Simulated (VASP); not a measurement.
# YZr (P-6m2) in VASP: further runs

YZr is run at these levels: BLYP, LDA, r2SCAN; tasks: single point.

All numbers are computed with VASP 6.6.1; they aren't measurements. Logs are shortened: lines on timing, memory, paths and dates and some standing lists are left out, and cuts for length are marked.

## (1) The cell of the first run

Symmetry: P-6m2, No. 187, hexagonal system. Conventional cell: a = 3.424 Å, b = 3.424 Å, c = 5.403 Å, α = 90.00°, β = 90.00°, γ = 120.00°. Within 4.4 Å of Y (site symmetry -6m2) lie 6 Zr at 3.35 Å and 6 Y at 3.42 Å. Zr (site symmetry -6m2) has 6 Y at 3.35 Å and 6 Zr at 3.42 Å within 4.4 Å.

## (2) Single point, BLYP

INCAR reads:

```
SYSTEM = YZr
PREC = Accurate
ENCUT = 500
EDIFF = 1E-6
ISMEAR = 1
SIGMA = 0.1
LREAL = .False.
LASPH = .True.
NELM = 120
ALGO = Normal
ISIF = 2
LWAVE = .False.
LCHARG = .False.
GGA = B5
ALDAX = 1.0
AGGAX = 1.0
AGGAC = 1.0
ALDAC = 0.0
NBANDS = 18
GGA_COMPAT = .False.
```

KPOINTS reads:

```
regular mesh
0
Gamma
  10 10 6
  0 0 0
```

POSCAR reads:

```
YZr
1.0
    3.4235830000      0.0000000000      0.0000000000
   -1.7117915000      2.9649098500      0.0000000000
    0.0000000000      0.0000000000      5.4025870000
Y Zr
1 1
Direct
    0.6666666667      0.3333333333      0.5000000000
    0.3333333333      0.6666666667      0.0000000000
```

Potentials or basis: VASP PAW PBE potentials, release 64 (Y_sv, Zr_sv).

On the command line:

```sh
> cat potpaw_PBE.64/Y_sv/POTCAR potpaw_PBE.64/Zr_sv/POTCAR > POTCAR
> mpirun -np 1 vasp_std > vasp.out
```

OUTCAR:

```text
SYSTEM = YZr
   PREC = Accurate
   ENCUT = 500
   EDIFF = 1E-6
   ISMEAR = 1
   LREAL = .False.
   LASPH = .True.
   NELM = 120
   ISIF = 2
   GGA = B5

 ion  position               nearest neighbor table
   1  0.667  0.333  0.500-   2 3.35   2 3.35   2 3.35   2 3.35   2 3.35   2 3.35
   2  0.333  0.667  0.000-   1 3.35   1 3.35   1 3.35   1 3.35   1 3.35   1 3.35

  LATTYP: Found a hexagonal cell.
 ALAT       =     3.4235830000
 C/A-ratio  =     1.5780505394

  Lattice vectors:

 A1 = (   3.4235830000,   0.0000000000,   0.0000000000)
 A2 = (  -1.7117915000,   2.9649098500,   0.0000000000)
 A3 = (   0.0000000000,   0.0000000000,   5.4025870000)

Analysis of symmetry for initial positions (statically):
=====================================================================
 Subroutine PRICEL returns:
 Original cell was already a primitive cell.

 Routine SETGRP: Setting up the symmetry group for a
 hexagonal supercell.

 Subroutine GETGRP returns: Found 12 space group operations
 (whereof 12 operations were pure point group operations)
 out of a pool of 24 trial point group operations.

The static configuration has the point symmetry D_3h.

Analysis of symmetry for dynamics (positions and initial velocities):
=====================================================================
 Subroutine PRICEL returns:
 Original cell was already a primitive cell.

 Routine SETGRP: Setting up the symmetry group for a
 hexagonal supercell.

 Subroutine GETGRP returns: Found 12 space group operations
 (whereof 12 operations were pure point group operations)
 out of a pool of 24 trial point group operations.

The dynamic configuration has the point symmetry D_3h.

 Subroutine INISYM returns: Found 12 space group operations
 (whereof 12 operations are pure point group operations),
 and found     1 'primitive' translations

----------------------------------------------------------------------------------------

                                     Primitive cell

  volume of cell :      54.8396

  direct lattice vectors                    reciprocal lattice vectors
     3.423583000  0.000000000  0.000000000     0.292091648  0.168639192  0.000000000
    -1.711791500  2.964909850  0.000000000     0.000000000  0.337278383  0.000000000
     0.000000000  0.000000000  5.402587000     0.000000000  0.000000000  0.185096510

  length of vectors
     3.423583000  3.423583000  5.402587000     0.337278383  0.337278383  0.185096510

[... 72 lines left out ...]
   ISTART =      0    job   : 0-new  1-cont  2-samecut
   ICHARG =      2    charge: 1-file 2-atom 10-const
   ISPIN  =      1    spin polarized calculation?
   LNONCOLLINEAR =      F non collinear calculations
   LSORBIT =      F    spin-orbit coupling
   LASPH  =      T    aspherical Exc in radial PAW
   ENCUT  =  500.0 eV  36.75 Ry    6.06 a.u.   6.24  6.24  9.85*2*pi/ulx,y,z
   NELM   =    120;   NELMIN=  2; NELMDL= -5     # of ELM steps
   EDIFF  = 0.1E-05   stopping-criterion for ELM
   LREAL  =      F    real-space projection
[... 7 lines left out ...]
   TEBEG  =    0.0;   TEEND  =   0.0 temperature during run
   PSTRESS=    0.0 pullay stress
   NELECT =      23.0000    total number of electrons
   NUPDOWN=      -1.0000    fix difference up-down
   EMIN   =  10.00;   EMAX   =-10.00  energy-range for DOS
   EFERMI =   0.00;   METHOD = LEGACY
   ISMEAR =     1;   SIGMA  =   0.10  broadening in eV -4-tet -1-fermi 0-gaus
   EFERMI_NEDOS =   21; number of points for ismear=-14 and -15
   IALGO  =     38    algorithm
   IMIX   =      4    mixing-type and parameters
     AMIX     =   0.40;   BMIX     =  1.00
     AMIX_MAG =   1.60;   BMIX_MAG =  1.00
  volume/ion in A,a.u.               =      27.42       185.04
  Fermi-wavevector in a.u.,A,eV,Ry     =   1.225423  2.315714 20.431349  1.501662
  Thomas-Fermi vector in A             =   2.360462
   LORBIT       =      0    0 simple, 1 ext, 2 COOP (PROOUT), +10 PAW based schemes
   GGA     = B5    functional components
   LHFCALC =     F    Hartree Fock is set to
   AEXX    =    0.0000 exact exchange contribution
   IVDW    =     0    specifies the selected vdW correction
   LEPSILON=     F    determine dielectric tensor
   LRPA    =     F    only Hartree local field effects (RPA)
 non-spin polarized calculation
 Methfessel and Paxton  Order N= 1 SIGMA  =   0.10
  energy-cutoff  :      500.00
  volume of cell :       54.84
 maximum number of plane-waves:      1412
 NGX is ok and might be reduce to    28
   NGX = 13   NGY = 13   NGZ = 19

 number of electron      22.9999999 magnetization

 Free energy of the ion-electron system (eV)
  ---------------------------------------------------
  ext. energy  EPLUGINS =         0.00000000
  ---------------------------------------------------
  free energy    TOTEN  =       -12.57455998 eV

  energy without entropy =      -12.57407777  energy(sigma->0) =      -12.57439924

 E-fermi :   6.0033     XC(G=0):  -9.7054

 val. band max:        5.9778141327   @ k =   0.3000   0.2000   0.3333
 cond. band min:       6.0045874776   @ k =   0.3000   0.0000   0.1667
 fundamental gap:      0.0267733449
 Fermi energy:         6.0033459202

 k-point     1 :       0.0000    0.0000    0.0000
  band No.  band energies     occupation
      1     -42.7841      2.00000
      2     -36.2427      2.00000
      3     -20.9797      2.00000
      4     -20.6641      2.00000
      5     -20.6641      2.00000
      6     -16.3203      2.00000
[... 481 lines left out ...]
      5     -20.7771      2.00000
      6     -16.6463      2.00000
[... 10 lines left out ...]
     17      10.7719      0.00000
     18      10.8411      0.00000

 [... further k-points ...]

------------------------ aborting loop because EDIFF is reached ----------------------------------------

  FORCE on cell =-STRESS in cart. coord.  units (eV):
  Direction    XX          YY          ZZ          XY          YZ          ZX
  --------------------------------------------------------------------------------------
  -------------------------------------------------------------------------------------
  Total        0.5251289      0.5251289      0.5584833      0.0000000      0.0000000      0.0000000
  in kB       15.3420137     15.3420137     16.3164878      0.0000000      0.0000000      0.0000000
  external PRESSURE =      15.6668384 kB  Pullay stress =       0.0000000 kB

 VOLUME and BASIS-vectors are now :
 -----------------------------------------------------------------------------
  energy-cutoff  :      500.00
  volume of cell :       54.84
      direct lattice vectors                 reciprocal lattice vectors
     3.423583000  0.000000000  0.000000000     0.292091648  0.168639192  0.000000000
    -1.711791500  2.964909850  0.000000000     0.000000000  0.337278383  0.000000000
     0.000000000  0.000000000  5.402587000     0.000000000  0.000000000  0.185096510

 POSITION                                       TOTAL-FORCE (eV/Angst)
 -----------------------------------------------------------------------------------
      1.71179      0.98830      2.70129         0.000000      0.000000      0.000000
     -0.00000      1.97661      0.00000        -0.000000      0.000000      0.000000
 -----------------------------------------------------------------------------------
    total drift:                                0.000000     -0.000000     -0.000000

  FREE ENERGIE OF THE ION-ELECTRON SYSTEM (eV)
  ---------------------------------------------------
  free  energy   TOTEN  =       -12.5745599772 eV

  energy  without entropy=      -12.5740777669  energy(sigma->0) =      -12.57439924
```

Wall time 51 s (1 thread of Intel Xeon Platinum 8375C at 2.90GHz (Ice Lake), shared host); peak memory 0.23 GiB.

What came out:

| Quantity | Value |
| --- | --- |
| Free energy | -12.5746 eV |
| Pressure | 1.6 GPa |
| Band gap on the k mesh | zero (an odd number of electrons rules out a gap without spin polarisation) |

Stress tensor (GPa, compression positive):
```
1.53 0.00 0.00
0.00 1.53 0.00
0.00 0.00 1.63
```

Caveat: the PAW data sets were made with another functional, which shifts forces and pressure a little.

## (3) Single point, LDA

Edit INCAR of step 2 so:

```diff
@@ -13,7 +13,3 @@
 LCHARG = .False.
-GGA = B5
-ALDAX = 1.0
-AGGAX = 1.0
-AGGAC = 1.0
-ALDAC = 0.0
+GGA = CA
 NBANDS = 18
```

KPOINTS reads:

```
Automatic mesh
0
Gamma
  10 10 6
  0 0 0
```

POSCAR is that of step 2.

Potentials or basis: VASP PAW LDA potentials, release 64 (Y_sv, Zr_sv).

On the command line:

```sh
> cat potpaw_LDA.64/Y_sv/POTCAR potpaw_LDA.64/Zr_sv/POTCAR > POTCAR
> mpirun -np 1 vasp_std > vasp.out
```

It took 36 s on 1 thread of Intel Xeon Platinum 8375C at 2.90GHz (Ice Lake), shared host; peak memory 0.21 GiB.

Results (log left out):

| Property | Result |
| --- | --- |
| Free energy | -15.9368 eV |
| Pressure | -5.4 GPa |
| Band gap on the k mesh | zero (an odd number of electrons rules out a gap without spin polarisation) |

Stress tensor (GPa, compression positive):
```
-5.36  0.00  0.00
 0.00 -5.36  0.00
 0.00  0.00 -5.44
```

Levels at points of the mesh, in eV from the Fermi level:
| k point | band 9 | band 10 | band 11 | band 12 | band 13 | band 14 | band 15 | band 16 |
| --- | --- | --- | --- | --- | --- | --- | --- | --- |
| (0.00, 0.00, 0.00) | -5.00 | -2.29 | 1.14 | 1.14 | 1.32 | 1.65 | 2.30 | 2.30 |
| (0.50, 0.00, 0.00) | -1.95 | -1.69 | -1.32 | 0.04 | 1.00 | 1.28 | 1.93 | 4.29 |
| (0.00, 0.00, 0.50) | -3.49 | -3.31 | 0.28 | 0.98 | 0.98 | 1.05 | 1.50 | 1.50 |
| (0.50, 0.00, 0.50) | -2.15 | -2.04 | -0.49 | -0.15 | 1.44 | 1.99 | 2.00 | 3.21 |

Caveat: the cell stands under tension.

## (4) Single point, r2SCAN

POSCAR is that of step 3.

INCAR.step1 reads:

```
SYSTEM = YZr
PREC     = Accurate       ! precision mode
ENCUT    = 550            ! plane-wave cutoff, eV
ISMEAR   = 1              ! smearing method
SIGMA    = 0.1            ! smearing width, eV
LREAL    = .FALSE.        ! projectors in reciprocal space
LASPH    = .TRUE.         ! aspherical terms in the spheres
NELM     = 120            ! most SCF steps
NBANDS   = 18             ! bands
GGA      = PE             ! functional
ALGO     = Normal         ! electronic algorithm
EDIFF    = 1E-5           ! SCF threshold, eV
LWAVE    = .TRUE.         ! write WAVECAR
LCHARG   = .FALSE.        ! write CHGCAR
GGA_COMPAT= .FALSE.
```

INCAR.step2 reads:

```
SYSTEM = YZr
PREC     = Accurate       ! precision mode
ENCUT    = 550            ! plane-wave cutoff, eV
EDIFF    = 1E-6           ! SCF threshold, eV
ISMEAR   = 1              ! smearing method
SIGMA    = 0.1            ! smearing width, eV
LREAL    = .FALSE.        ! projectors in reciprocal space
LASPH    = .TRUE.         ! aspherical terms in the spheres
NELM     = 120            ! most SCF steps
ALGO     = Normal         ! electronic algorithm
ISIF     = 2              ! what is computed and relaxed
LWAVE    = .FALSE.        ! write WAVECAR
LCHARG   = .FALSE.        ! write CHGCAR
METAGGA  = R2SCAN         ! meta-GGA
LMIXTAU  = .TRUE.       
NBANDS   = 18             ! bands
ISTART   = 1            
GGA_COMPAT= .FALSE.
```

KPOINTS reads:

```
Automatic mesh
0
G
  10 10 6
  0 0 0
```

Potentials or basis: VASP PAW PBE potentials, release 64 (Y_sv, Zr_sv).

On the command line:

```sh
> cat potpaw_PBE.64/Y_sv/POTCAR potpaw_PBE.64/Zr_sv/POTCAR > POTCAR
> cp INCAR.step1 INCAR
> mpirun -np 1 vasp_std > vasp.out
> cp INCAR.step2 INCAR
> mpirun -np 1 vasp_std > vasp.out
```

Wall time 2.4 min (1 thread of Intel Xeon Platinum 8375C at 2.90GHz (Ice Lake), shared host); peak memory 0.25 GiB.

The run converged. Its results:

- Free energy: -42.7737 eV
- Pressure: 0.3 GPa
- Band gap on the k mesh: zero (an odd number of electrons rules out a gap without spin polarisation)

Stress tensor (GPa, compression positive):
```
 0.65  0.00  0.00
 0.00  0.65  0.00
 0.00  0.00 -0.31
```

Levels at points of the mesh, in eV from the Fermi level:
```
           k point  band 9  band 10  band 11  band 12  band 13  band 14  band 15  band 16
(0.00, 0.00, 0.00)   -5.27    -2.35     1.12     1.36     1.36     1.92     2.68     2.68
(0.50, 0.00, 0.00)   -2.00    -1.73    -1.35    -0.13     1.29     1.42     2.14     4.66
(0.00, 0.00, 0.50)   -3.74    -3.44     0.25     1.20     1.20     1.22     1.80     1.80
(0.50, 0.00, 0.50)   -2.24    -2.04    -0.48    -0.06     1.34     1.99     2.31     3.55
```

Caveat: the PAW data sets were made with another functional, which shifts forces and pressure a little.

## (5) Summary

```tsv
level	potentials or basis	cutoff (eV)	gap on the mesh (eV)	pressure (GPa)
BLYP	VASP PAW PBE potentials, release 64 (Y_sv, Zr_sv)	500	none	1.6
LDA	VASP PAW LDA potentials, release 64 (Y_sv, Zr_sv)	500	none	-5.4
r2SCAN	VASP PAW PBE potentials, release 64 (Y_sv, Zr_sv)	550	none	0.3
```

Alike in all rows: task single point; no spin polarisation; cell as given; k mesh 10 × 10 × 6; smearing methfessel-paxton 0.1 eV.

Caveats: the PAW data sets were made with another functional, which shifts forces and pressure a little (at least some runs); the cell stands under tension (at least some runs).

Total energies depend on the potentials used, so only differences within one code and one set of settings carry meaning.
